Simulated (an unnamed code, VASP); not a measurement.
# SnSe: VASP beside the unnamed code

Aim: how closely do two programs agree when they are given the same cell, functional and k mesh? The cell is taken from a series of VASP runs on this material, whose earlier steps may have relaxed, scaled or displaced it; both programs get it as it stands. Other levels of theory on this material are compared in a session of their own.

Method: plane waves, with VASP 6.6.1 beside it; relaxation of cell and atoms at r2SCAN, in the unnamed code.

## 1. The structure

Symmetry: Pnma, No. 62, orthorhombic system. The conventional cell has a = 11.700 Å, b = 4.136 Å, c = 4.653 Å, α = 90.00°, β = 90.00°, γ = 90.00°. Sn has 3 Se at 2.76 to 2.77 Å nearest. Se has 3 Sn at 2.76 to 2.77 Å nearest. Farther neighbours and most contacts between anions are not listed.

As a file:

```cif
data_structure
_symmetry_space_group_name_H-M 'Pnma'
_symmetry_Int_Tables_number 62
_cell_length_a 11.6996
_cell_length_b 4.1365
_cell_length_c 4.6527
_cell_angle_alpha 90.000
_cell_angle_beta 90.000
_cell_angle_gamma 90.000
_cell_volume 225.17
loop_
_atom_site_label
_atom_site_type_symbol
_atom_site_symmetry_multiplicity
_atom_site_Wyckoff_symbol
_atom_site_fract_x
_atom_site_fract_y
_atom_site_fract_z
_atom_site_occupancy
Sn1 Sn 4 c 0.12033 0.25000 0.11685 1
Se1 Se 4 c 0.35190 0.25000 0.00815 1
```

## 2. VASP: relaxation of cell and atoms, r2SCAN

The relaxed volume is the usual yardstick between codes: its relative difference is about their pressure difference at one cell divided by the bulk modulus.

Lines of VASP's logs that name or quote its potential files are left out.

Contents of INCAR:

```
SYSTEM = SnSe
PREC = Accurate
ENCUT = 400
EDIFF = 1E-06
NELM = 100
ISMEAR = 0
SIGMA = 0.05
LREAL = .FALSE.
ALGO = Normal
METAGGA = R2SCAN
LASPH = .TRUE.
NBANDS = 49
LORBIT = 11
LWAVE = .FALSE.
LCHARG = .FALSE.
KPAR = 4
IBRION = 2
NSW = 60
ISIF = 3
EDIFFG = -0.01
```

Contents of POSCAR:

```
SnSe
1.0
   11.6995704052      0.0000000000      0.0000000000
    0.0000000000      4.1364838857      0.0000000000
    0.0000000000      0.0000000000      4.6526900843
Sn Se
4 4
Direct
    0.1203268500      0.2500000000      0.1168542520
    0.3796731500      0.7500000000      0.6168542520
    0.6203268500      0.2500000000      0.3831457480
    0.8796731500      0.7500000000      0.8831457480
    0.3518960943      0.2500000000      0.0081476676
    0.1481039057      0.7500000000      0.5081476676
    0.8518960943      0.2500000000      0.4918523324
    0.6481039057      0.7500000000      0.9918523324
```

Contents of KPOINTS:

```
Automatic mesh
0
Gamma
2 6 5
0 0 0
```

PAW data sets: Sn_d and Se (PBE family, release 64).

On the command line:

```console
$ mpirun -np 4 vasp_std
```

Numbers of over 12 decimals in the logs are rounded to 6 here.

What it wrote:

```text
[banner, memory and clock lines left out]
running    4 mpi-ranks, on    1 nodes
 distrk:  each k-point on    1 cores,    4 groups
 distr:  one band on    1 cores,    1 groups

 POSCAR found type information on POSCAR SnSe
 POSCAR found :  2 types and       8 ions
|                                                                             |
|               ----> ADVICE to this user running VASP <----                  |
|                                                                             |
|     You enforced a specific xc type in the INCAR file but a different       |
|     [... a line on the potential file left out ...]
|     I HOPE YOU KNOW WHAT YOU ARE DOING!                                     |
|                                                                             |

 LDA part: xc-table for (None), standard interpolation
 POSCAR, INCAR and KPOINTS ok, starting setup
 FFT: planning ... GRIDC
 FFT: planning ... GRID_SOFT
 FFT: planning ... GRID
 WAVECAR not read
 entering main loop
       N       E                     dE             d eps       ncg     rms          rms(c)
DAV:   1     0.672328238844E+03    0.67233E+03   -0.32903E+04  2513   0.180E+03
DAV:   2    -0.371094162611E+02   -0.70944E+03   -0.68887E+03  2384   0.526E+02
DAV:   3    -0.165013502994E+03   -0.12790E+03   -0.12253E+03  2864   0.193E+02
DAV:   4    -0.173030194801E+03   -0.80167E+01   -0.79219E+01  2771   0.507E+01
DAV:   5    -0.173293189050E+03   -0.26299E+00   -0.26262E+00  2795   0.965E+00    0.762E+00
DAV:   6    -0.159731955507E+03    0.13561E+02   -0.43900E+00  3230   0.189E+01    0.518E+00
DAV:   7    -0.159793368318E+03   -0.61413E-01   -0.91614E-01  2942   0.402E+00    0.198E+00
DAV:   8    -0.159812417337E+03   -0.19049E-01   -0.48109E-02  3045   0.159E+00    0.619E-01
DAV:   9    -0.159817152757E+03   -0.47354E-02   -0.10272E-02  2762   0.465E-01    0.240E-01
DAV:  10    -0.159817538749E+03   -0.38599E-03   -0.14737E-03  3218   0.302E-01    0.994E-02
DAV:  11    -0.159817738196E+03   -0.19945E-03   -0.50744E-04  2738   0.117E-01    0.173E-02
DAV:  12    -0.159817742639E+03   -0.44437E-05   -0.55606E-05  3309   0.502E-02    0.123E-02
DAV:  13    -0.159817744631E+03   -0.19915E-05   -0.18381E-05  2652   0.247E-02    0.318E-03
DAV:  14    -0.159817744126E+03    0.50508E-06   -0.12530E-06  1642   0.793E-03
   1 F= -.15981774E+03 E0= -.15981774E+03  d E =-.159818E+03
[...]
2 F= -.15981792E+03 E0= -.15981792E+03  d E =-.172654E-03
[...]
3 F= -.15981792E+03 E0= -.15981792E+03  d E =-.172601E-03
[...]
4 F= -.15981807E+03 E0= -.15981807E+03  d E =-.157128E-03
 ZBRENT: can't locate minimum, use default step
 trial-energy change:   -0.000157  1 .order   -0.000141   -0.000157   -0.000124
 step:   4.0475(harm=  4.8424)  dis= 0.00334  next Energy=  -159.818293 (dE=-0.376E-03)
 bond charge predicted
       N       E                     dE             d eps       ncg     rms          rms(c)
DAV:   1    -0.159820650148E+03   -0.25762E-02   -0.36359E-01  3233   0.317E+00    0.336E-01
DAV:   2    -0.159819189337E+03    0.14608E-02   -0.10480E-02  2911   0.979E-01    0.180E-01
DAV:   3    -0.159818365599E+03    0.82374E-03   -0.23393E-03  2999   0.451E-01    0.525E-02
DAV:   4    -0.159818355191E+03    0.10408E-04   -0.46159E-04  2767   0.148E-01    0.268E-02
DAV:   5    -0.159818348929E+03    0.62620E-05   -0.28690E-05  3142   0.368E-02    0.113E-02
DAV:   6    -0.159818349572E+03   -0.64344E-06   -0.75428E-06  2564   0.179E-02
   5 F= -.15981835E+03 E0= -.15981835E+03  d E =-.432846E-03
 curvature:  -3.48 expect dE=-0.651E-04 dE for cont linesearch -0.364E-04
 trial: gam=-0.18130 g(F)=  0.169E-04 g(S)=  0.176E-05 ort = 0.494E-04 (trialstep = 0.162E+01)
 search vector abs. value=  0.845E-05
 reached required accuracy - stopping structural energy minimisation
```

OUTCAR, selected parts (step 2):

```text
ion  position               nearest neighbor table
   1  0.120  0.250  0.117-   5 2.76   6 2.77   6 2.77   4 3.66   4 3.66
   2  0.380  0.750  0.617-   6 2.76   5 2.77   5 2.77   3 3.66   3 3.66
   3  0.620  0.250  0.383-   7 2.76   8 2.77   8 2.77   2 3.66   2 3.66
   4  0.880  0.750  0.883-   8 2.76   7 2.77   7 2.77   1 3.66   1 3.66
   5  0.352  0.250  0.008-   1 2.76   2 2.77   2 2.77
   6  0.148  0.750  0.508-   2 2.76   1 2.77   1 2.77
   7  0.852  0.250  0.492-   3 2.76   4 2.77   4 2.77
   8  0.648  0.750  0.992-   4 2.76   3 2.77   3 2.77

  LATTYP: Found a simple orthorhombic cell.
 ALAT       =     4.1364838857
 B/A-ratio  =     1.1247934751
 C/A-ratio  =     2.8283853457

 Subroutine GETGRP returns: Found  8 space group operations
 (whereof  2 operations were pure point group operations)

The static configuration has the point symmetry S_2 .
 The point group associated with its full space group is D_2h.

 Found     24 irreducible k-points:

   k-points           NKPTS =     24   k-points in BZ     NKDIM =     24   number of bands    NBANDS=     49

   dimension x,y,z NGX =    80 NGY =   28 NGZ =   30
   dimension x,y,z NGXF=   160 NGYF=   56 NGZF=   60

   ENCUT  =  400.0 eV  29.40 Ry    5.42 a.u.  19.08  6.75  7.59*2*pi/ulx,y,z

   NELECT =      80.0000    total number of electrons

 k-points in reciprocal lattice and weights: Automatic mesh
   0.00000000  0.00000000  0.00000000       0.017
   0.50000000  0.00000000  0.00000000       0.017
   0.00000000  0.16666667  0.00000000       0.033
   0.50000000  0.16666667  0.00000000       0.033
   0.00000000  0.33333333  0.00000000       0.033
   0.50000000  0.33333333  0.00000000       0.033
   0.00000000  0.50000000  0.00000000       0.017
   0.50000000  0.50000000  0.00000000       0.017
   0.00000000  0.00000000  0.20000000       0.033
[...]
0.00000000  0.50000000  0.40000000       0.033
   0.50000000  0.50000000  0.40000000       0.033

 average (electrostatic) potential at core
       1-107.6980       2-107.6980       3-107.6980       4-107.6980       5 -57.6213
       6 -57.6213       7 -57.6213       8 -57.6213

 E-fermi :   4.7469

 k-point     1 :       0.0000    0.0000    0.0000
  band No.  band energies     occupation
    ...
     36       2.7423      2.00000
     37       3.0559      2.00000
     38       3.6408      2.00000
     39       3.8771      2.00000
     40       4.3732      2.00000
     41       5.7791      0.00000
     42       7.6104      0.00000
     43       7.6428      0.00000
     44       7.7510      0.00000
     45       7.9759      0.00000
    ...

 k-point     2 :       0.5000    0.0000    0.0000
  band No.  band energies     occupation
    ...
     36       2.6575      2.00000
     37       2.8428      2.00000
     38       2.8428      2.00000
     39       4.1620      2.00000
     40       4.1620      2.00000
     41       7.3041      0.00000
     42       7.3041      0.00000
     43       7.4689      0.00000
     44       7.4689      0.00000
     45       8.5529      0.00000
    ...

 k-point     3 :       0.0000    0.1667    0.0000
  band No.  band energies     occupation
    ...
     36       2.7797      2.00000
     37       2.9214      2.00000
     38       3.8832      2.00000
     39       4.0096      2.00000
     40       4.2233      2.00000
     41       5.9788      0.00000
     42       6.8118      0.00000
     43       7.6329      0.00000
     44       7.8837      0.00000
     45       7.9967      0.00000
    ...

  Total       -0.0076965     -0.0144138      0.0049302      0.0000000     -0.0000000      0.0000000
  in kB       -0.0545119     -0.1020883      0.0349190      0.0000000     -0.0000000      0.0000000
  external PRESSURE =      -0.0405604 kB  Pullay stress =       0.0000000 kB

  energy-cutoff  :      400.00
  volume of cell :      226.21
      direct lattice vectors                 reciprocal lattice vectors
    11.719083289  0.000000000  0.000000000     0.085330906  0.000000000  0.000000000
     0.000000000  4.132427734  0.000000000     0.000000000  0.241988503  0.000000000
     0.000000000 -0.000000000  4.671032780     0.000000000 -0.000000000  0.214085417

 POSITION                                       TOTAL-FORCE (eV/Angst)
 -----------------------------------------------------------------------------------
      1.41322      1.03311      0.54945         0.002842     -0.000000      0.008458
      4.44632      3.09932      2.88497        -0.002842     -0.000000      0.008458
      7.27276      1.03311      1.78607         0.002842      0.000000     -0.008458
     10.30586      3.09932      4.12158        -0.002842      0.000000     -0.008458
      4.12200      1.03311      0.03664        -0.001996      0.000000     -0.002040
      1.73755      3.09932      2.37216         0.001996      0.000000     -0.002040
      9.98154      1.03311      2.29888        -0.001996     -0.000000      0.002040
      7.59709      3.09932      4.63439         0.001996     -0.000000      0.002040
 -----------------------------------------------------------------------------------
    total drift:                               -0.000000     -0.000000      0.000000

  FREE ENERGIE OF THE ION-ELECTRON SYSTEM (eV)
  ---------------------------------------------------
  free  energy   TOTEN  =      -159.8183495723 eV

  energy  without entropy=     -159.8183495723  energy(sigma->0) =     -159.81834957

 reached required accuracy - stopping structural energy minimisation

 total charge
# of ion       s       p       d       tot
------------------------------------------
    1        1.316   0.781   9.987  12.084
    2        1.316   0.781   9.987  12.084
    3        1.316   0.781   9.987  12.084
    4        1.316   0.781   9.987  12.084
    5        1.466   2.382   0.023   3.871
    6        1.466   2.382   0.023   3.871
    7        1.466   2.382   0.023   3.871
    8        1.466   2.382   0.023   3.871
--------------------------------------------------
tot         11.128  12.650  40.043  63.821

[... 3 further parts left out ...]
```

The bonds form layers, held to each other by dispersion, which r2SCAN holds only at short range, so the spacing between them may come out too wide. The run keeps the 8 symmetry operations of its start, so it cannot find a distortion of lower symmetry.

[end of part 1 of 2]

[Lines on the potential files, build, host, timing and source positions are cut from VASP's logs without a mark.]

[Logs are printed without paths, hosts, clocks, repeated set-up lines and the standing remarks that a program may print on its own settings, such as how far it seeks lower states.]

[Hosts, paths, dates, database ids (printed as entryN), source tags and the programs' standing remarks are cut or masked in the printed files.]
